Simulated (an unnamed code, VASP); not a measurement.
# BaLiF3 in two plane-wave programs

Wanted: the spread between two codes on one cell, functional and k mesh. The cell is taken from a series of runs on this material, whose earlier steps may have relaxed, scaled, displaced or heated it; both programs get it as it stands.

Program: the unnamed code. Level of theory: plane waves, with VASP 6.6.1 beside it; PBEsol with D3(BJ). Results are calculated unless marked as measured.

### 1. The starting structure

The structure is cubic, space group Pm-3m (No. 221). The conventional cell has a = 3.989 Å, b = 3.989 Å, c = 3.989 Å, α = 90.00°, β = 90.00°, γ = 90.00°. Nearest to Ba lie 12 F at 2.82 Å. Nearest to Li lie 6 F at 1.99 Å. Nearest to F lie 2 Li at 1.99 Å and 4 Ba at 2.82 Å. Farther neighbours and most contacts between anions are not listed.

### 2. The unnamed code: relaxation of cell and atoms, PBEsol with D3(BJ)

The unnamed code runs on its default PAW (the set named soft_2) files.

The relaxed volume is the usual yardstick between codes: in a stiff, nearly cubic crystal its relative difference is about their pressure difference at one cell divided by the bulk modulus.

File input.yaml:

```yaml
crystal:
  lattice:
    - [3.98858164, 0.0, 0.0]
    - [0.0, 3.98858164, 0.0]
    - [0.0, 0.0, 3.98858164]
  atoms:
    - { symbol: Ba, position: [0.0, 0.0, 0.0] }
    - { symbol: Li, position: [0.5, 0.5, 0.5] }
    - { symbol: F, position: [0.0, 0.5, 0.5] }
    - { symbol: F, position: [0.5, 0.5, 0.0] }
    - { symbol: F, position: [0.5, 0.0, 0.5] }
kpoints:
  mp_grid: { grid: [6, 6, 6] }
hamiltonian:
  xc: pbesol
  dispersion: d3bj
scf:
  occupations: { method: gaussian, width: 0.02 }
output:
  forces: true
  stress: true
  eigenvalues: true
  write_density: true
  write_potential: true
  elf: true
  volumetric_format: npy
relax:
  adjacent_minimum: "off"
  f_tol: 0.005
  max_steps: 60
  cell: { stress_tol: 0.03 }
```

The run is started by

```sh
> dft run input.yaml --threads 4 --pin off --max-ram 16384MiB --backend cpu --events-out ev --progress --plain --runs-dir out
```

Numbers of over 12 decimals in the logs are rounded to 6 here.

What it wrote:

```text
Engine: dft, x86_64-unknown-linux-gnu
Pseudopotentials: kind: paw
Pseudopotential: Ba, paw, valence charge 10, recommended cutoff 420 eV (normal), Ba.paw
Pseudopotential: Li, paw, valence charge 3, recommended cutoff 420 eV (normal), Li.paw
Pseudopotential: F, paw, valence charge 7, recommended cutoff 420 eV (normal), F.paw
Functional definition: PBEsol
  exchange = pbesol_x
  correlation = pbesol_c
Crystal: 5 atoms, lattice volume = 63.453 Å³
Basis set: ecut = 420 eV, 1237 PW (Γ), exchange–correlation on 54×54×54 points (8 copies of the dense FFT grid, shifted against one another)
Bands: 22, of which v1, the nominal top of the filled ones, is band 17 counted from 1 (16 counted from 0)
Symmetry: 48 space group operations
Space group: Pm-3m (ITA 221), of the structure as read, at distance tolerance 4.0e-5 Å
k-points: 20 of 216
Non-local potential: Ba, projectors of the file, l = 0: 3, l = 1: 2, l = 2: 2, l = 3: 2
Non-local potential: Li, projectors of the file, l = 0: 3, l = 1: 2, l = 2: 1
Non-local potential: F, projectors of the file, l = 0: 2, l = 1: 2, l = 2: 1
PAW form: soft (Blöchl's): semilocal exchange-correlation on the pseudo side does not see the compensation charge
PAW frozen core: Ba, regenerated for the run's functional, and the local potential with it (the file was generated under x = pbe(κ = 0.804, μ = 0.219515), c = pbe(β = 0.066725))
PAW frozen core: F, regenerated for the run's functional, and the local potential with it (the file was generated under x = pbe(κ = 0.804, μ = 0.219515), c = pbe(β = 0.066725))
PAW one-centre angular grid: Ba, 194 points (default); XC on 64 Gauss nodes
PAW one-centre angular grid: Li, 110 points (default); XC on 64 Gauss nodes
PAW one-centre angular grid: F, 110 points (default); XC on 64 Gauss nodes
Initial density: superposition of atomic densities (neutral atoms: chi_scale 0, normalization atom), corrected by the library's trained network
Initial wavefunctions: pseudopotential atomic-orbital guess
Functional: x = pbesol(κ = 0.804, μ = 0.123457), c = pbesol(β = 0.046)
SCF iter   1: F=—  HF=-8477.017031 eV  |F-HF|=—  |Δ(HF+E_count)|=         —  Δρ=1.46e-2  dr2=8.49e-2  ethr=1.77e-3  ⟨swp⟩=10.1  Hψ=2909  notcnv=0
preconditioner: auto → Resta (q_TF=auto, 2.459 Å⁻¹)  ε∞=3.5  [insulator: Δε(μ)=6.358 eV  Ē_g=16.653 eV  σ=0.020 eV  W_gap=1.00  n_scr=18 (ndim 8)  ℏωp=26.4 eV  f_vac=0.000  D(μ)=0.00/eV (n_scr^D=0)  ε∞_Penn≈3.5]
SCF iter   2: F=—  HF=-8476.990185 eV  |F-HF|=—  |Δ(HF+E_count)|=   2.68e-2  Δρ=2.46e-3  dr2=1.30e-3  ethr=2.50e-4  ⟨swp⟩=2.6  Hψ=977  notcnv=0  defer=19
SCF iter   3: F=—  HF=-8476.990048 eV  |F-HF|=—  |Δ(HF+E_count)|=   1.38e-4  Δρ=9.87e-4  dr2=4.07e-4  ethr=3.83e-6  ⟨swp⟩=2.0  Hψ=820  notcnv=0  defer=20
SCF iter   4: F=—  HF=-8476.990121 eV  |F-HF|=—  |Δ(HF+E_count)|=   7.26e-5  Δρ=2.29e-4  dr2=1.97e-5  ethr=1.20e-6  ⟨swp⟩=3.0  Hψ=741  notcnv=0  defer=20
SCF iter   5: F=—  HF=-8476.990687 eV  |F-HF|=—  |Δ(HF+E_count)|=   5.67e-4  Δρ=2.75e-5  dr2=4.34e-7  ethr=5.78e-8  ⟨swp⟩=2.0  Hψ=754  notcnv=0  defer=20
SCF iter   6: F=-8476.990688 eV  HF=-8476.990688 eV  |F-HF|=2.03e-9  |Δ(HF+E_count)|=   5.97e-7  Δρ=4.82e-6  dr2=1.33e-8  ethr=2.94e-10  ⟨swp⟩=13.4  Hψ=3578  notcnv=0
SCF 1 converged in 6 iterations: F = -8476.990688 eV  dr2 = 1.33e-8
  greatest PAW one-centre occupation: 1.000 electrons in one spin orbital (limit 2), on the Li atom at site 1 (counted from 0), in its partial waves of l = 0
relax step   1: F+E_penalty+E_count = -8476.99068777 eV  Δ(F+E_penalty+E_count) = +0.000e0 eV  max|allowed force component| = 2.553e-29 eV/Å  Δτ_max = 0.0000 Å  P = -3.868 GPa  Ω = 63.453 Å³  (6 SCF iters, dr2 threshold 1.00e-7 eV, accepted)
[...]
relax step   4: F+E_penalty+E_count = -8477.03105414 eV  Δ(F+E_penalty+E_count) = +8.686e-3 eV  max|allowed force component| = 1.741e-29 eV/Å  Δτ_max = 0.0000 Å  P = -0.314 GPa  Ω = 60.482 Å³  stress off target by 3.14e-1 GPa  SCF on the basis re-selected at this cell (its energy is not comparable with the rows above)  (6 SCF iters)
[...]
relax step   5: F+E_penalty+E_count = -8477.03213090 eV  Δ(F+E_penalty+E_count) = -1.077e-3 eV  max|allowed force component| = 3.176e-29 eV/Å  Δτ_max = 0.0000 Å  P = +0.001 GPa  Ω = 60.267 Å³  energy of the carried Pulay correction = +8.661e-4 eV  (4 SCF iters, dr2 threshold 2.47e-7 eV, accepted)
[...]
relax step   6: F+E_penalty+E_count = -8477.03135358 eV  Δ(F+E_penalty+E_count) = +7.773e-4 eV  max|allowed force component| = 5.564e-29 eV/Å  Δτ_max = 0.0000 Å  P = -0.016 GPa  Ω = 60.267 Å³  stress off target by 1.56e-2 GPa  SCF on the basis re-selected at this cell (its energy is not comparable with the rows above)  (6 SCF iters)
basis re-selected at this cell: Δ(F+E_penalty+E_count) = +7.773e-4 eV, ΔP = -0.017 GPa vs the last step (what re-selecting the basis moved, of the pressure what is left beyond the Pulay correction that the steps carried, after the strain that the cell walked since its last selection, with what the two solves' SCF thresholds leave and, on support functions, any second-order correction that the steps lacked; it is no m [...]
SCF converged after 6 iterations
Free energy (F): -8477.031354 eV
Harris-Foulkes:  -8477.031354 eV  (|F-HF|=1.82e-12)
Internal energy: -8477.031354 eV  (E = F + TS)
E sigma→0 (E₀):  -8477.031354 eV
Fermi energy:    8.712457 eV
--- Per-component energies (eV) ---
  E_band       = -130.928004
  E_kinetic    = 814.861592
  E_local      = -1855.263168  (includes V_loc(G=0)·N_el)
  E_nonlocal   = 246.698729
  E_hartree    = 683.983110
  E_xc         = -417.365469
  E_vxc        = -458.914817  (∫ρ·V_xc dr)
  E_paw        = -5741.167778  (= ΣΔE_a)
  E_vpaw       = -246.282609  (= ΣTr[D̂ρ^β])
  E_aug_tail   = 0.006113  (compensation charges beyond the density's cutoff)
  E_ewald      = -2208.187333
  E_disp       = -0.875910  (pairwise vdW)
  E_core_change = 0.278761  (= ΣΔE_core)
  E_smearing   = -0.000000  (= −TS)
  E_closure    = 0.000000  (closes the sum)
  Σ components = -8477.031354   (vs F -8477.031354, Δ=0.00e0)
--- Forces (eV/Å), atoms counted from 1 ---
  atom   1  Ba     0.00000000     0.00000000     0.00000000
  atom   2  Li     0.00000000    -0.00000000    -0.00000000
  atom   3  F     -0.00000000    -0.00000000    -0.00000000
  atom   4  F     -0.00000000     0.00000000    -0.00000000
  atom   5  F     -0.00000000    -0.00000000    -0.00000000
  max |Σ_I F_I| component: 1.00e-28 eV/Å
--- Stress (GPa, compression-positive) ---
       -0.015553      -0.000000      -0.000000
       -0.000000      -0.015553       0.000000
       -0.000000       0.000000      -0.015553
  P = ⅓ Tr σ = -0.0156 GPa (-0.156 kbar)
--- Band table (eV; the first three rows and the last of 20) ---
  k-point 0: bands = [... 13 lower, 4.4231, 5.3854, 5.3854, 5.3854, 12.0395, 12.0395, 13.8739, 15.4829, ... 1 higher]
  k-point 1: bands = [... 13 lower, 4.3702, 5.1164, 5.2904, 5.2904, 12.4032, 12.5570, 14.4812, 15.5828, ... 1 higher]
  k-point 2: bands = [... 13 lower, 4.4086, 4.5777, 5.0514, 5.0514, 13.1766, 13.6278, 15.8153, 16.1263, ... 1 higher]
  k-point 19: bands = [... 13 lower, 5.1409, 5.1800, 5.1800, 5.1800, 13.5905, 13.5905, 13.5905, 17.6007, ... 1 higher]
--- Relaxed structure (4 steps of the walk, 4 accepted, 2 SCFs on fresh bases) ---
  F+E_penalty+E_count = -8477.03135358 eV   max|allowed force component| = 5.564e-29 eV/Å   (the final SCF, on the basis selected at the relaxed cell)
  cell:  # Å, volume = 60.2674 Å³
    - [3.920676, 0, 0]
    - [0, 3.920676, 0]
    - [0, 0, 3.920676]
  atoms:
    - { symbol: Ba, position: [0, 0, 0] }
    - { symbol: Li, position: [0.500000, 0.500000, 0.500000] }
    - { symbol: F, position: [0, 0.500000, 0.500000] }
    - { symbol: F, position: [0.500000, 0.500000, 0] }
    - { symbol: F, position: [0.500000, 0, 0.500000] }
```

It took 3.3 s on 4 threads of Intel Xeon 6975P-C (Granite Rapids), shared host; peak memory 0.39 GiB.

The column dr2 measures how far the density is from self-consistency, as an energy; F and HF (Harris–Foulkes) agree once it is small.

### 3. VASP: relaxation of cell and atoms, PBEsol with D3(BJ)

The same cell, functional, mesh and smearing now go to VASP, with its own data sets.

Lines of VASP's logs that name or quote its potential files are left out.

File INCAR:

```
PREC = Accurate ; ENCUT = 600
EDIFF = 1E-6 ; ISMEAR = 0
SIGMA = 0.02 ; LREAL = False
LASPH = True ; NELM = 80
ALGO = Normal ; ISIF = 3
LWAVE = False ; LCHARG = False
GGA = PS ; IVDW = 12
IBRION = 2 ; NSW = 80
EDIFFG = -0.005
```

File POSCAR:

```
BaLiF3
1.0
    3.9885816400      0.0000000000      0.0000000000
    0.0000000000      3.9885816400      0.0000000000
    0.0000000000      0.0000000000      3.9885816400
Ba Li F
1 1 3
Direct
    0.0000000000      0.0000000000      0.0000000000
    0.5000000000      0.5000000000      0.5000000000
    0.0000000000      0.5000000000      0.5000000000
    0.5000000000      0.5000000000      0.0000000000
    0.5000000000      0.0000000000      0.5000000000
```

File KPOINTS:

```
regular mesh
0
Gamma
  6 6 6
```

Potentials, in the order of the species: Ba_sv, Li_sv and F (PBE family, release 64).

The run is started by

```sh
> mpirun -np 1 vasp_std > vasp.out
```

What it wrote:

```text
[banner, memory and clock lines left out]
POSCAR found type information on POSCAR BaLiF
 POSCAR found :  3 types and       5 ions
|                                                                             |
|                                                                             |
|     You enforced a specific xc type in the INCAR file but a different       |
|     [... a line on the potential file left out ...]
|     I HOPE YOU KNOW WHAT YOU ARE DOING!                                     |
|                                                                             |

 LDA part: xc-table for (Slater+PW92), standard interpolation
 POSCAR, INCAR and KPOINTS ok, starting setup
 FFT: planning ... GRIDC
 FFT: planning ... GRID_SOFT
 FFT: planning ... GRID
 WAVECAR not read
 entering main loop
N       E                     dE             d eps       ncg     rms          rms(c)
DAV:   1     0.257093160179E+03    0.25709E+03   -0.20580E+04   840   0.182E+03
DAV:   2    -0.148565170767E+02   -0.27195E+03   -0.26331E+03  1100   0.380E+02
DAV:   3    -0.285671260674E+02   -0.13711E+02   -0.13682E+02  1254   0.824E+01
DAV:   4    -0.293216549782E+02   -0.75453E+00   -0.75389E+00  1312   0.125E+01
DAV:   5    -0.293318011096E+02   -0.10146E-01   -0.10146E-01  1103   0.133E+00    0.835E+00
DAV:   6    -0.275647388551E+02    0.17671E+01   -0.75756E+00   920   0.219E+01    0.418E+00
DAV:   7    -0.275394138525E+02    0.25325E-01   -0.55523E-01  1118   0.470E+00    0.217E+00
DAV:   8    -0.275163880932E+02    0.23026E-01   -0.96480E-02   940   0.290E+00    0.382E-01
DAV:   9    -0.275155362414E+02    0.85185E-03   -0.23711E-02  1042   0.108E+00    0.139E-01
DAV:  10    -0.275156388186E+02   -0.10258E-03   -0.34801E-03   960   0.453E-01    0.431E-02
DAV:  11    -0.275156151922E+02    0.23626E-04   -0.23483E-04  1126   0.110E-01    0.146E-02
DAV:  12    -0.275156182001E+02   -0.30078E-05   -0.15235E-05  1025   0.265E-02    0.473E-03
DAV:  13    -0.275156181378E+02    0.62249E-07   -0.21682E-06   813   0.109E-02
   1 F= -.28345478E+02 E0= -.28345478E+02  d E =-.283455E+02
       N       E                     dE             d eps       ncg     rms          rms(c)
DAV:   1    -0.279138731754E+02   -0.39825E+00   -0.86004E+00   840   0.247E+01    0.519E+00
DAV:   2    -0.275350772977E+02    0.37880E+00   -0.18925E+00   840   0.101E+01    0.901E-01
DAV:   3    -0.275149888927E+02    0.20088E-01   -0.55072E-02  1138   0.185E+00    0.513E-01
DAV:   4    -0.275087657285E+02    0.62232E-02   -0.27005E-02  1270   0.101E+00    0.152E-01
DAV:   5    -0.275089570283E+02   -0.19130E-03   -0.12273E-03  1002   0.257E-01    0.789E-02
DAV:   6    -0.275091091793E+02   -0.15215E-03   -0.17166E-04  1185   0.116E-01    0.137E-02
DAV:   7    -0.275091080269E+02    0.11524E-05   -0.18886E-05  1146   0.260E-02    0.576E-03
DAV:   8    -0.275091084728E+02   -0.44592E-06   -0.99775E-07   688   0.857E-03
   2 F= -.28370948E+02 E0= -.28370948E+02  d E =-.254705E-01
       N       E                     dE             d eps       ncg     rms          rms(c)
DAV:   1    -0.275118324691E+02   -0.27244E-02   -0.14056E-01   840   0.315E+00    0.659E-01
DAV:   2    -0.275056571330E+02    0.61753E-02   -0.30200E-02   850   0.129E+00    0.112E-01
DAV:   3    -0.275053323287E+02    0.32480E-03   -0.88287E-04  1136   0.229E-01    0.651E-02
DAV:   4    -0.275052323498E+02    0.99979E-04   -0.43538E-04  1270   0.128E-01    0.192E-02
DAV:   5    -0.275052370447E+02   -0.46949E-05   -0.18747E-05  1002   0.320E-02    0.100E-02
DAV:   6    -0.275052421260E+02   -0.50813E-05   -0.26906E-06   888   0.152E-02    0.178E-03
DAV:   7    -0.275052419234E+02    0.20263E-06   -0.36528E-07   528   0.407E-03
   3 F= -.28371284E+02 E0= -.28371284E+02  d E =-.258060E-01
[... lines that VASP prints between these steps are left out, but for these:]
 reached required accuracy - stopping structural energy minimisation
```

(Part 1 of 2 ends here.)

[Lines on the potential files, build, host, timing and source positions are cut from VASP's logs without a mark.]

[Logs are printed without paths, hosts, clocks, repeated set-up lines and the standing remarks that a program may print on its own settings, such as how far it seeks lower states.]

[Hosts, paths, dates, database ids (printed as entryN), source tags and the programs' standing remarks are cut or masked in the printed files.]

[VASP runs that did not converge can be left out without a line of their own.]
